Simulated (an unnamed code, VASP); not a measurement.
**Cross-check of MnSb2S4 between VASP and the unnamed code**

Wanted: the spread between two codes on one cell, functional and k mesh. Other levels of theory on this material are compared in a session of their own.

Method: plane waves, with VASP 6.6.1 beside it; single point at r2SCAN, in the unnamed code.

## 1. Set-up

The cell holds 7 atoms: 4 S, 2 Sb and 1 Mn. Its edges and angles: a = 6.622 Å, b = 6.622 Å, c = 19.732 Å, α = 90.0°, β = 90.0°, γ = 33.6°. It derives from MnSb2S4. As first built, before any earlier steps moved the atoms (in the runner's words): kind sheets cut from a layered crystal; sheets 1. Vacuum lies along c.

## 2. VASP: single point, r2SCAN

A single point gives forces, pressure and levels at one fixed geometry, so differences don't come from the geometry; what else differs is listed under the comparison.

Lines of VASP's logs that name or quote its potential files are left out.

Contents of INCAR:

```
SYSTEM = MnSb2S4
PREC = Normal
ENCUT = 350
EDIFF = 1E-06
NELM = 120
ISMEAR = 0
SIGMA = 0.05
LREAL = .FALSE.
ALGO = Normal
METAGGA = R2SCAN
LASPH = .TRUE.
NBANDS = 31
ISPIN = 2
MAGMOM = 0 0 0 0 0 0 4
LMAXMIX = 4
LORBIT = 11
LWAVE = .FALSE.
LCHARG = .FALSE.
KPAR = 4
IDIPOL = 3
LDIPOL = .TRUE.
DIPOL = 0.5 0.5 0.5
LVHAR = .TRUE.
LVACPOTAV = .TRUE.
```

Contents of POSCAR:

```
MnSb2S4
1.0
    6.6217749490      0.0000000000      0.0000000000
    5.5144739990      3.6658532430      0.0000000000
    0.0000000000      0.0000000000     19.7322894801
S Sb Mn
4 2 1
Direct
    0.8304464640      0.8304464640      0.6199123270
    0.1213486480      0.1213486480      0.5283798240
    0.3870434910      0.3870434910      0.4716201760
    0.6779456760      0.6779456760      0.3800876730
    0.4615852900      0.4615852900      0.5893384280
    0.0468068500      0.0468068500      0.4106615720
    0.7541960700      0.7541960700      0.5000000000
```

Contents of KPOINTS:

```
Automatic mesh
0
Gamma
7 7 1
0 0 0
```

Potentials, in the order of the species: S, Sb and Mn (PBE family, release 64).

Command:

```console
$ mpirun -np 4 vasp_std
```

Numbers of over 12 decimals in the logs are rounded to 6 here.

Log:

```text
[banner, memory and clock lines left out]
running    4 mpi-ranks, on    1 nodes
 distrk:  each k-point on    1 cores,    4 groups
 distr:  one band on    1 cores,    1 groups

 POSCAR found type information on POSCAR S SbMn
 POSCAR found :  3 types and       7 ions
|                                                                             |
|               ----> ADVICE to this user running VASP <----                  |
|                                                                             |
|     You enforced a specific xc type in the INCAR file but a different       |
|     [... a line on the potential file left out ...]
|     I HOPE YOU KNOW WHAT YOU ARE DOING!                                     |
|                                                                             |

 LDA part: xc-table for (None), standard interpolation
 POSCAR, INCAR and KPOINTS ok, starting setup
 FFT: planning ... GRIDC
 FFT: planning ... GRID_SOFT
 FFT: planning ... GRID
 WAVECAR not read
 entering main loop
       N       E                     dE             d eps       ncg     rms          rms(c)
DAV:   1     0.209710076816E+03    0.20971E+03   -0.10791E+04  1984   0.718E+02
DAV:   2    -0.627141036015E+02   -0.27242E+03   -0.25874E+03  2636   0.204E+02
DAV:   3    -0.107932233859E+03   -0.45218E+02   -0.43820E+02  2554   0.828E+01
DAV:   4    -0.110668296539E+03   -0.27361E+01   -0.27002E+01  2868   0.318E+01
DAV:   5    -0.110731935869E+03   -0.63639E-01   -0.63531E-01  2732   0.380E+00    0.168E+01
DAV:   6    -0.102590585748E+03    0.81414E+01   -0.34378E+01  3046   0.603E+01    0.267E+01
DAV:   7    -0.101607742469E+03    0.98284E+00   -0.54190E+00  3042   0.302E+01    0.157E+01
DAV:   8    -0.101778451431E+03   -0.17071E+00   -0.68212E-01  3049   0.956E+00    0.121E+01
DAV:   9    -0.101611757919E+03    0.16669E+00   -0.31552E-01  2610   0.396E+00    0.591E+00
DAV:  10    -0.101710952744E+03   -0.99195E-01   -0.25721E-01  2549   0.951E+00    0.213E+00
DAV:  11    -0.101623660331E+03    0.87292E-01   -0.19625E-01  3055   0.756E+00    0.149E+00
DAV:  12    -0.101626131897E+03   -0.24716E-02   -0.25407E-02  2487   0.105E+00    0.155E+00
DAV:  13    -0.101626457141E+03   -0.32524E-03   -0.24745E-03  2500   0.543E-01    0.153E+00
DAV:  14    -0.101641636461E+03   -0.15179E-01   -0.11510E-02  2578   0.112E+00    0.143E+00
[...]
DAV:  22    -0.101649272355E+03   -0.25078E-03   -0.61983E-04  3000   0.235E-01    0.234E-01
DAV:  23    -0.101649534126E+03   -0.26177E-03   -0.22427E-04  2491   0.898E-02    0.145E-01
DAV:  24    -0.101649702619E+03   -0.16849E-03   -0.27149E-04  2815   0.138E-01    0.762E-02
DAV:  25    -0.101649820279E+03   -0.11766E-03   -0.95867E-05  2986   0.844E-02    0.369E-02
DAV:  26    -0.101649852409E+03   -0.32129E-04   -0.13959E-05  2514   0.337E-02    0.402E-02
DAV:  27    -0.101649884021E+03   -0.31612E-04   -0.21528E-05  2683   0.627E-02    0.183E-02
DAV:  28    -0.101649903105E+03   -0.19084E-04   -0.13647E-05  2651   0.310E-02    0.620E-03
DAV:  29    -0.101649903572E+03   -0.46687E-06   -0.21495E-06  1923   0.118E-02
|                                                                             |
|           W    W    AA    RRRRR   N    N  II  N    N   GGGG   !!!           |
|           W    W   A  A   R    R  NN   N  II  NN   N  G    G  !!!           |
|           W    W  A    A  R    R  N N  N  II  N N  N  G       !!!           |
|           W WW W  AAAAAA  RRRRR   N  N N  II  N  N N  G  GGG   !            |
|           WW  WW  A    A  R   R   N   NN  II  N   NN  G    G                |
|           W    W  A    A  R    R  N    N  II  N    N   GGGG   !!!           |
|                                                                             |
|     Did not find any points to average over, which means that no vacuum     |
|     field-free region was found. Please increase the size of  your cell     |
|     in the dimension of the dipole correction to obtain accurate            |
|     workfunction values.                                                    |
|                                                                             |

   1 F= -.10164990E+03 E0= -.10164990E+03  d E =-.693492E-15  mag=     4.9995
```

From OUTCAR (step 2):

```text
ion  position               nearest neighbor table
   1  0.830  0.830  0.620-   7 2.56   5 2.61   5 2.61
   2  0.121  0.121  0.528-   6 2.51   7 2.61   7 2.61   5 3.04   5 3.04
   3  0.387  0.387  0.472-   5 2.51   7 2.61   7 2.61   6 3.04   6 3.04
   4  0.678  0.678  0.380-   7 2.56   6 2.61   6 2.61
   5  0.462  0.462  0.589-   3 2.51   1 2.61   1 2.61   2 3.04   2 3.04
   6  0.047  0.047  0.411-   2 2.51   4 2.61   4 2.61   3 3.04   3 3.04
   7  0.754  0.754  0.500-   1 2.56   4 2.56   3 2.61   3 2.61   2 2.61   2 2.61

  LATTYP: Found a base centered orthorhombic cell.
 ALAT       =     3.8294379996
 B/A-ratio  =     3.3106205143
 C/A-ratio  =     5.1527899086

 Subroutine GETGRP returns: Found  4 space group operations
 (whereof  2 operations were pure point group operations)

The static configuration has the point symmetry C_1h.
 The point group associated with its full space group is C_2h.

 Found     16 irreducible k-points:

   k-points           NKPTS =     16   k-points in BZ     NKDIM =     16   number of bands    NBANDS=     31

   dimension x,y,z NGX =    30 NGY =   30 NGZ =   90
   dimension x,y,z NGXF=    60 NGYF=   60 NGZF=  180

   ENCUT  =  350.0 eV  25.72 Ry    5.07 a.u.  10.10 10.10 30.10*2*pi/ulx,y,z

   NELECT =      41.0000    total number of electrons

 k-points in reciprocal lattice and weights: Automatic mesh
   0.00000000  0.00000000  0.00000000       0.020
   0.14285714 -0.00000000  0.00000000       0.082
   0.28571429 -0.00000000  0.00000000       0.082
   0.42857143 -0.00000000  0.00000000       0.082
   0.14285714  0.14285714  0.00000000       0.041
   0.28571429  0.14285714  0.00000000       0.082
   0.42857143  0.14285714  0.00000000       0.082
  -0.42857143  0.14285714  0.00000000       0.082
  -0.28571429  0.14285714  0.00000000       0.082
[...]
0.42857143  0.42857143  0.00000000       0.041
  -0.42857143  0.42857143  0.00000000       0.041

 dipolmoment           0.000000      0.000000      0.000000 electrons x Angstroem

 average (electrostatic) potential at core
       1 -95.7633       2 -95.9445       3 -95.9446       4 -95.7633       5-100.2046
       6-100.2046       7 -56.0213

 E-fermi :  -1.3191

 spin component 1
 k-point     1 :       0.0000    0.0000    0.0000
  band No.  band energies     occupation
    ...
     19      -3.5233      1.00000
     20      -3.0816      1.00000
     21      -2.4077      1.00000
     22      -2.3537      1.00000
     23      -2.3116      1.00000
     24      -0.1487      0.00000
     25       0.3018      0.00000
     26       0.4510      0.00000
     27       1.2264      0.00000
     28       1.9270      0.00000
    ...

 k-point     2 :       0.1429   -0.0000    0.0000
  band No.  band energies     occupation
    ...
     19      -3.4876      1.00000
     20      -2.9009      1.00000
     21      -2.4953      1.00000
     22      -2.1660      1.00000
     23      -1.8008      1.00000
     24       0.1416      0.00000
     25       0.8753      0.00000
     26       0.9242      0.00000
     27       1.1194      0.00000
     28       1.5412      0.00000
    ...

 k-point     3 :       0.2857   -0.0000    0.0000
  band No.  band energies     occupation
    ...
     19      -3.4121      1.00000
     20      -3.1835      1.00000
     21      -2.9702      1.00000
     22      -2.0191      1.00000
     23      -1.7463      1.00000
     24       0.2109      0.00000
     25       1.0037      0.00000
     26       1.0573      0.00000
     27       1.2215      0.00000
     28       1.8537      0.00000
    ...

 k-point     4 :       0.4286   -0.0000    0.0000
  band No.  band energies     occupation
    ...
     19      -3.9947      1.00000
     20      -3.6714      1.00000
     21      -3.2912      1.00000
     22      -2.3848      1.00000
     23      -1.6930      1.00000
     24       0.5043      0.00000
     25       0.9056      0.00000
     26       1.1694      0.00000
     27       1.2907      0.00000
     28       1.8044      0.00000
    ...

 k-point     5 :       0.1429    0.1429    0.0000
  band No.  band energies     occupation
    ...
     19      -3.4283      1.00000
     20      -2.8180      1.00000
     21      -2.5797      1.00000
     22      -2.3177      1.00000
     23      -2.0390      1.00000
     24      -0.2089      0.00000
     25       0.1859      0.00000
     26       0.6544      0.00000
     27       1.2441      0.00000
     28       1.7855      0.00000
    ...

 k-point     6 :       0.2857    0.1429    0.0000
  band No.  band energies     occupation
    ...
     19      -3.6078      1.00000
     20      -3.0131      1.00000
     21      -2.6050      1.00000
     22      -2.2356      1.00000
     23      -1.6093      1.00000
     24       0.0365      0.00000
     25       0.8377      0.00000
     26       0.9374      0.00000
     27       1.2145      0.00000
     28       1.4152      0.00000
    ...

  Total       -1.7936918     -1.4298344     -1.8155984     -0.1209406     -0.3196718     -1.0583234
  in kB       -5.9997264     -4.7826584     -6.0730017     -0.4045348     -1.0692715     -3.5399899
  external PRESSURE =      -5.6184622 kB  Pullay stress =       0.0000000 kB

  energy-cutoff  :      350.00
  volume of cell :      478.99
      direct lattice vectors                 reciprocal lattice vectors
     6.621774949  0.000000000  0.000000000     0.151016911 -0.227171896  0.000000000
     5.514473999  3.665853243  0.000000000     0.000000000  0.272787789  0.000000000
     0.000000000  0.000000000 19.732289480     0.000000000  0.000000000  0.050678356

 POSITION                                       TOTAL-FORCE (eV/Angst)
 -----------------------------------------------------------------------------------
     10.07851      3.04429     12.23229         0.321282      0.097046     -0.191018
      1.47272      0.44485     10.42614        -0.322016     -0.097267     -0.461097
      4.69726      1.41884      9.30615         0.322016      0.097267      0.461097
      8.22772      2.48525      7.50000        -0.321282     -0.097046      0.191018
      5.60191      1.69210     11.62900        -0.631514     -0.190754     -0.089693
      0.56806      0.17159      8.10329         0.631514      0.190754      0.089693
      9.15311      2.76477      9.86614        -0.000000      0.000000      0.000000
 -----------------------------------------------------------------------------------
    total drift:                               -0.000007     -0.000002      0.000041

  FREE ENERGIE OF THE ION-ELECTRON SYSTEM (eV)
  ---------------------------------------------------
  free  energy   TOTEN  =      -101.6499035719 eV

  energy  without entropy=     -101.6499035719  energy(sigma->0) =     -101.64990357

 vacuum level on the upper side and lower side of the slab         3.445         3.445

 total charge
# of ion       s       p       d       tot
------------------------------------------
    1        1.345   2.348   0.000   3.693
    2        1.340   2.379   0.000   3.719
    3        1.340   2.379   0.000   3.719
    4        1.345   2.348   0.000   3.693
    5        1.260   0.921   0.065   2.247
    6        1.260   0.921   0.065   2.247
    7        0.220   0.228   4.883   5.331
--------------------------------------------------
tot          8.112  11.524   5.013  24.648

 magnetization (x)
# of ion       s       p       d       tot
------------------------------------------
    1        0.005   0.022   0.000   0.027
    2        0.011   0.021   0.000   0.032
    3        0.011   0.021   0.000   0.032
    4        0.005   0.022   0.000   0.027
    5        0.001   0.025   0.002   0.028
    6        0.001   0.025   0.002   0.028
    7        0.041   0.029   4.328   4.398
--------------------------------------------------
tot          0.074   0.164   4.332   4.570

[... 6 further parts left out ...]
```

(Part 1 of 2 ends here.)

[Lines on the potential files, build, host, timing and source positions are cut from VASP's logs without a mark.]

[Logs are printed without paths, hosts, clocks, repeated set-up lines and the standing remarks that a program may print on its own settings, such as how far it seeks lower states.]

[Hosts, paths, dates, database ids (printed as entryN), source tags and the programs' standing remarks are cut or masked in the printed files.]
